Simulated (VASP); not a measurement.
# MgC2 (I4/mmm) in VASP: notebook

Runs on MgC2. Level: PBE. Tasks: single point, relaxation of cell and atoms.

Program: VASP 6.6.1. These are calculated values, not measurements. Logs are shortened: lines on timing, memory, paths and dates and some standing lists are left out, and cuts for length are marked.

## Step 1: The cell of the first run

Symmetry: I4/mmm, No. 139, tetragonal system. The conventional cell has a = 3.657 Å, b = 3.657 Å, c = 5.634 Å, α = 90.00°, β = 90.00°, γ = 90.00°. Within 2.9 Å of Mg (site symmetry 4/mmm) lie 10 C at 2.19 to 2.66 Å. C (site symmetry 4mm) has 1 C at 1.26 Å within 1.7 Å.

## Step 2: Single point, PBE

INCAR reads:

```
  ALGO = Normal
  EDIFF = 1E-6
  ENCUT = 750
  GGA = PE
  GGA_COMPAT = False
  ISIF = 2
  ISMEAR = 0
  LASPH = True
  LCHARG = False
  LREAL = False
  LWAVE = False
  NBANDS = 16
  NELM = 120
  PREC = Accurate
  SIGMA = 0.1
```

KPOINTS reads:

```
k-points
0
Gamma
  8 8 8
```

POSCAR reads:

```
MgC2
1.0
   -1.8286464158      1.8286464158      2.8169424506
    1.8286464158     -1.8286464158      2.8169424506
    1.8286464158      1.8286464158     -2.8169424506
Mg C
1 2
Direct
    0.0000000000      0.0000000000      0.0000000000
    0.3883261439      0.3883261439      0.0000000000
    0.6116738561      0.6116738561      0.0000000000
```

Potentials or basis: VASP PAW PBE potentials, release 64 (Mg_sv, C).

Started as:

```bash
$ cat potpaw_PBE.64/Mg_sv/POTCAR potpaw_PBE.64/C/POTCAR > POTCAR
$ mpirun -np 1 vasp_std > vasp.out
```

OUTCAR:

```text
EDIFF = 1E-6
   ENCUT = 750
   GGA = PE
   ISIF = 2
   ISMEAR = 0
   LASPH = True
   LREAL = False
   NELM = 120
   PREC = Accurate

 ion  position               nearest neighbor table
   1  0.000  0.000  0.000-
   2  0.388  0.388  0.000-   3 1.26
   3  0.612  0.612  0.000-   2 1.26

  LATTYP: Found a body centered tetragonal cell.
 ALAT       =     3.6572928316
 C/A-ratio  =     1.5404522308

  Lattice vectors:

 A1 = (  -1.8286464158,   1.8286464158,   2.8169424506)
 A2 = (   1.8286464158,  -1.8286464158,   2.8169424506)
 A3 = (   1.8286464158,   1.8286464158,  -2.8169424506)

Analysis of symmetry for initial positions (statically):
=====================================================================
 Subroutine PRICEL returns:
 Original cell was already a primitive cell.

 Routine SETGRP: Setting up the symmetry group for a
 body centered tetragonal supercell.

 Subroutine GETGRP returns: Found 16 space group operations
 (whereof 16 operations were pure point group operations)
 out of a pool of 16 trial point group operations.

The static configuration has the point symmetry D_4h.

Analysis of symmetry for dynamics (positions and initial velocities):
=====================================================================
 Subroutine PRICEL returns:
 Original cell was already a primitive cell.

 Routine SETGRP: Setting up the symmetry group for a
 body centered tetragonal supercell.

 Subroutine GETGRP returns: Found 16 space group operations
 (whereof 16 operations were pure point group operations)
 out of a pool of 16 trial point group operations.

The dynamic configuration has the point symmetry D_4h.

 Subroutine INISYM returns: Found 16 space group operations
 (whereof 16 operations are pure point group operations),
 and found     1 'primitive' translations

----------------------------------------------------------------------------------------

                                     Primitive cell

  volume of cell :      37.6788

  direct lattice vectors                    reciprocal lattice vectors
    -1.828646416  1.828646416  2.816942451     0.000000000  0.273426287  0.177497414
     1.828646416 -1.828646416  2.816942451     0.273426287  0.000000000  0.177497414
     1.828646416  1.828646416 -2.816942451     0.273426287  0.273426287  0.000000000

  length of vectors
     3.824011009  3.824011009  3.824011009     0.325986605  0.325986605  0.386683164

  position of ions in fractional coordinates (direct lattice)
     0.000000000  0.000000000  0.000000000
     0.388326144  0.388326144  0.000000000
     0.611673856  0.611673856  0.000000000

  ion indices of the primitive-cell ions
   primitive index   ion index
                 1           1
                 2           2
                 3           3

----------------------------------------------------------------------------------------

 KPOINTS: k-points

Automatic generation of k-mesh.
 Grid dimensions read from file:
 generate k-points for:    8    8    8

 Generating k-lattice:

  Cartesian coordinates                     Fractional coordinates (reciprocal lattice)
     0.000000000  0.034178286  0.022187177     0.125000000  0.000000000 -0.000000000
     0.034178286  0.000000000  0.022187177     0.000000000  0.125000000 -0.000000000
     0.034178286  0.034178286  0.000000000     0.000000000  0.000000000  0.125000000

  Length of vectors
     0.040748326  0.040748326  0.048335395

  Shift w.r.t. Gamma in fractional coordinates (k-lattice)
     0.000000000  0.000000000  0.000000000

 Subroutine IBZKPT returns following result:
 ===========================================

 Found     59 irreducible k-points:

 Following reciprocal coordinates:
            Coordinates               Weight
  0.000000  0.000000  0.000000      1.000000
  0.125000  0.000000 -0.000000      8.000000
  0.250000  0.000000 -0.000000      8.000000
  0.375000  0.000000 -0.000000      8.000000
  0.500000  0.000000 -0.000000      4.000000
  0.125000  0.125000 -0.000000      8.000000
[... 16 lines left out ...]
  0.250000  0.125000  0.125000     16.000000
  0.375000  0.125000  0.125000      8.000000
 [... further k-points ...]
   k-points           NKPTS =     59   k-points in BZ     NKDIM =     59   number of bands    NBANDS=     16
   number of dos      NEDOS =    301   number of ions     NIONS =      3
   total plane-waves  NPLWV =  46656
   dimension x,y,z NGX =    36 NGY =   36 NGZ =   36
   dimension x,y,z NGXF=    72 NGYF=   72 NGZF=   72
   ions per type =               1   2
   NGX,Y,Z   is equivalent  to a cutoff of  15.65, 15.65, 15.65 a.u.
   NGXF,Y,Z  is equivalent  to a cutoff of  31.30, 31.30, 31.30 a.u.
 SYSTEM =  unknown system
   PREC   = accura    normal or accurate (medium, high low for compatibility)
   ISTART =      0    job   : 0-new  1-cont  2-samecut
   ICHARG =      2    charge: 1-file 2-atom 10-const
   ISPIN  =      1    spin polarized calculation?
   LNONCOLLINEAR =      F non collinear calculations
   LSORBIT =      F    spin-orbit coupling
   LASPH  =      T    aspherical Exc in radial PAW
   ENCUT  =  750.0 eV  55.12 Ry    7.42 a.u.   8.54  8.54  8.54*2*pi/ulx,y,z
   NELM   =    120;   NELMIN=  2; NELMDL= -5     # of ELM steps
   EDIFF  = 0.1E-05   stopping-criterion for ELM
   LREAL  =      F    real-space projection
[... 7 lines left out ...]
   TEBEG  =    0.0;   TEEND  =   0.0 temperature during run
   PSTRESS=    0.0 pullay stress
   NELECT =      18.0000    total number of electrons
   NUPDOWN=      -1.0000    fix difference up-down
   EMIN   =  10.00;   EMAX   =-10.00  energy-range for DOS
   EFERMI =   0.00;   METHOD = LEGACY
   ISMEAR =     0;   SIGMA  =   0.10  broadening in eV -4-tet -1-fermi 0-gaus
   EFERMI_NEDOS =   21; number of points for ismear=-14 and -15
   IALGO  =     38    algorithm
   IMIX   =      4    mixing-type and parameters
     AMIX     =   0.40;   BMIX     =  1.00
     AMIX_MAG =   1.60;   BMIX_MAG =  1.00
  volume/ion in A,a.u.               =      12.56        84.76
  Fermi-wavevector in a.u.,A,eV,Ry     =   1.279774  2.418422 22.283904  1.637821
  Thomas-Fermi vector in A             =   2.412240
   LORBIT       =      0    0 simple, 1 ext, 2 COOP (PROOUT), +10 PAW based schemes
   GGA     = PE    functional components
   LHFCALC =     F    Hartree Fock is set to
   AEXX    =    0.0000 exact exchange contribution
   IVDW    =     0    specifies the selected vdW correction
   LEPSILON=     F    determine dielectric tensor
   LRPA    =     F    only Hartree local field effects (RPA)
 non-spin polarized calculation
 Gauss-broadening in eV      SIGMA  =   0.10
  energy-cutoff  :      750.00
  volume of cell :       37.68
 maximum number of plane-waves:      1793
 NGX is ok and might be reduce to    36
   NGX = 17   NGY = 17   NGZ = 17

 number of electron      18.0000006 magnetization

 Free energy of the ion-electron system (eV)
  ---------------------------------------------------
  ext. energy  EPLUGINS =         0.00000000
  ---------------------------------------------------
  free energy    TOTEN  =       -18.63125615 eV

  energy without entropy =      -18.63125615  energy(sigma->0) =      -18.63125615

 E-fermi :   2.4842     XC(G=0):  -9.8194

 val. band max:        1.8445050320   @ k =   0.5000   0.5000   0.3750
 cond. band min:       3.6651011198   @ k =   0.5000   0.5000  -0.0000
 fundamental gap:      1.8205960878
 Fermi energy:         2.4842334452

 k-point     1 :       0.0000    0.0000    0.0000
  band No.  band energies     occupation
      1     -72.3465      2.00000
      2     -39.1505      2.00000
      3     -39.1505      2.00000
      4     -39.0154      2.00000
      5     -11.7946      2.00000
      6      -1.9195      2.00000
[... 8 lines left out ...]
     15      14.2004      0.00000
     16      14.6333      0.00000

 k-point     2 :       0.1250    0.0000   -0.0000
  band No.  band energies     occupation
      1     -72.3465      2.00000
      2     -39.1510      2.00000
      3     -39.1505      2.00000
      4     -39.0158      2.00000
      5     -11.7066      2.00000
      6      -2.2403      2.00000
[... 8 lines left out ...]
     15      13.5139      0.00000
     16      14.4246      0.00000

 k-point     3 :       0.2500    0.0000   -0.0000
  band No.  band energies     occupation
      1     -72.3464      2.00000
      2     -39.1524      2.00000
      3     -39.1506      2.00000
      4     -39.0164      2.00000
      5     -11.4797      2.00000
      6      -2.9166      2.00000
[... 8 lines left out ...]
     15      13.4192      0.00000
     16      15.1997      0.00000

 k-point     4 :       0.3750    0.0000   -0.0000
  band No.  band energies     occupation
      1     -72.3463      2.00000
      2     -39.1539      2.00000
      3     -39.1506      2.00000
      4     -39.0171      2.00000
      5     -11.2285      2.00000
      6      -3.5402      2.00000
[... 8 lines left out ...]
     15      13.6809      0.00000
     16      16.4672      0.00000

 k-point     5 :       0.5000    0.0000   -0.0000
  band No.  band energies     occupation
      1     -72.3462      2.00000
      2     -39.1544      2.00000
      3     -39.1506      2.00000
      4     -39.0172      2.00000
      5     -11.1154      2.00000
      6      -3.7943      2.00000
[... 8 lines left out ...]
     15      13.7181      0.00000
     16      17.0464      0.00000

 k-point     6 :       0.1250    0.1250   -0.0000
  band No.  band energies     occupation
      1     -72.3464      2.00000
      2     -39.1511      2.00000
      3     -39.1511      2.00000
      4     -39.0163      2.00000
      5     -11.5768      2.00000
      6      -2.7223      2.00000
[... 8 lines left out ...]
     15      14.1424      0.00000
     16      15.0179      0.00000

 k-point     7 :       0.2500    0.1250   -0.0000
  band No.  band energies     occupation
      1     -72.3463      2.00000
      2     -39.1525      2.00000
      3     -39.1512      2.00000
      4     -39.0169      2.00000
      5     -11.3425      2.00000
      6      -3.2553      2.00000
[... 8 lines left out ...]
     15      14.4702      0.00000
     16      15.8562      0.00000

 k-point     8 :       0.3750    0.1250   -0.0000
  band No.  band energies     occupation
      1     -72.3462      2.00000
      2     -39.1539      2.00000
      3     -39.1512      2.00000
      4     -39.0173      2.00000
      5     -11.1324      2.00000
      6      -3.6142      2.00000
[... 8 lines left out ...]
     15      14.2628      0.00000
     16      16.7101      0.00000

 k-point     9 :       0.5000    0.1250   -0.0000
  band No.  band energies     occupation
      1     -72.3462      2.00000
      2     -39.1544      2.00000
      3     -39.1511      2.00000
      4     -39.0172      2.00000
      5     -11.0905      2.00000
      6      -3.5987      2.00000
[... 8 lines left out ...]
     15      14.4283      0.00000
     16      17.1749      0.00000
[... 172 lines left out ...]
 k-point    19 :       0.5000    0.3750   -0.0000
  band No.  band energies     occupation
      1     -72.3462      2.00000
      2     -39.1547      2.00000
      3     -39.1530      2.00000
      4     -39.0171      2.00000
      5     -10.9595      2.00000
      6      -2.4743      2.00000
[... 8 lines left out ...]
     15      15.5233      0.00000
     16      18.4443      0.00000

 k-point    20 :      -0.3750    0.3750    0.0000
  band No.  band energies     occupation
      1     -72.3462      2.00000
      2     -39.1543      2.00000
      3     -39.1527      2.00000
      4     -39.0169      2.00000
      5     -11.0613      2.00000
      6      -2.4731      2.00000
[... 8 lines left out ...]
     15      15.2303      0.00000
     16      18.3843      0.00000

 k-point    21 :       0.5000    0.5000   -0.0000
  band No.  band energies     occupation
      1     -72.3462      2.00000
      2     -39.1551      2.00000
      3     -39.1533      2.00000
      4     -39.0172      2.00000
      5     -10.9299      2.00000
      6      -2.3760      2.00000
[... 8 lines left out ...]
     15      15.1942      0.00000
     16      18.0184      0.00000

 k-point    22 :       0.1250    0.1250    0.1250
  band No.  band energies     occupation
      1     -72.3462      2.00000
      2     -39.1525      2.00000
      3     -39.1520      2.00000
      4     -39.0166      2.00000
      5     -11.3066      2.00000
      6      -2.9195      2.00000
[... 8 lines left out ...]
     15      15.0164      0.00000
     16      16.3591      0.00000

 k-point    23 :       0.2500    0.1250    0.1250
  band No.  band energies     occupation
      1     -72.3462      2.00000
      2     -39.1537      2.00000
      3     -39.1523      2.00000
      4     -39.0170      2.00000
      5     -11.1071      2.00000
      6      -3.2156      2.00000
[... 8 lines left out ...]
     15      15.5484      0.00000
     16      17.0885      0.00000

 k-point    24 :       0.3750    0.1250    0.1250
  band No.  band energies     occupation
      1     -72.3462      2.00000
      2     -39.1543      2.00000
      3     -39.1524      2.00000
      4     -39.0172      2.00000
      5     -11.0195      2.00000
      6      -3.3292      2.00000
[... 8 lines left out ...]
     15      15.5513      0.00000
     16      16.9587      0.00000

 [... further k-points ...]

------------------------ aborting loop because EDIFF is reached ----------------------------------------

  FORCE on cell =-STRESS in cart. coord.  units (eV):
  Direction    XX          YY          ZZ          XY          YZ          ZX
  --------------------------------------------------------------------------------------
  -------------------------------------------------------------------------------------
  Total       -0.1424276     -0.1424276     -0.0741715      0.0000000      0.0000000     -0.0000000
  in kB       -6.0562981     -6.0562981     -3.1539149      0.0000000      0.0000000     -0.0000000
  external PRESSURE =      -5.0888370 kB  Pullay stress =       0.0000000 kB

 VOLUME and BASIS-vectors are now :
 -----------------------------------------------------------------------------
  energy-cutoff  :      750.00
  volume of cell :       37.68
      direct lattice vectors                 reciprocal lattice vectors
    -1.828646416  1.828646416  2.816942451     0.000000000  0.273426287  0.177497414
     1.828646416 -1.828646416  2.816942451     0.273426287  0.000000000  0.177497414
     1.828646416  1.828646416 -2.816942451     0.273426287  0.273426287  0.000000000

 POSITION                                       TOTAL-FORCE (eV/Angst)
 -----------------------------------------------------------------------------------
      0.00000      0.00000      0.00000         0.000000      0.000000      0.000000
      0.00000      0.00000      2.18778         0.000000      0.000000     -0.077558
      0.00000      0.00000      3.44610        -0.000000     -0.000000      0.077558
 -----------------------------------------------------------------------------------
    total drift:                                0.000000     -0.000000     -0.000000

  FREE ENERGIE OF THE ION-ELECTRON SYSTEM (eV)
  ---------------------------------------------------
  free  energy   TOTEN  =       -18.6312561495 eV

  energy  without entropy=      -18.6312561495  energy(sigma->0) =      -18.63125615
```

Wall time 28 s (1 thread of Intel Xeon 6975P-C (Granite Rapids), shared host); peak memory 0.23 GiB.

What came out:

- Free energy: -18.6313 eV
- Pressure: -0.5 GPa
- Largest force: 0.078 eV/Å
- Band gap on the k mesh: 1.82 eV (least direct gap 3.64 eV)

Forces on the atoms (eV/Å):
```
Mg   0.000  0.000  0.000
C    0.000  0.000 -0.078
C    0.000  0.000  0.078
```

Stress tensor (GPa, compression positive):
```
-0.61  0.00  0.00
 0.00 -0.61  0.00
 0.00  0.00 -0.32
```

A k mesh can miss the band edges.

(Part 1 of 2 ends here.)
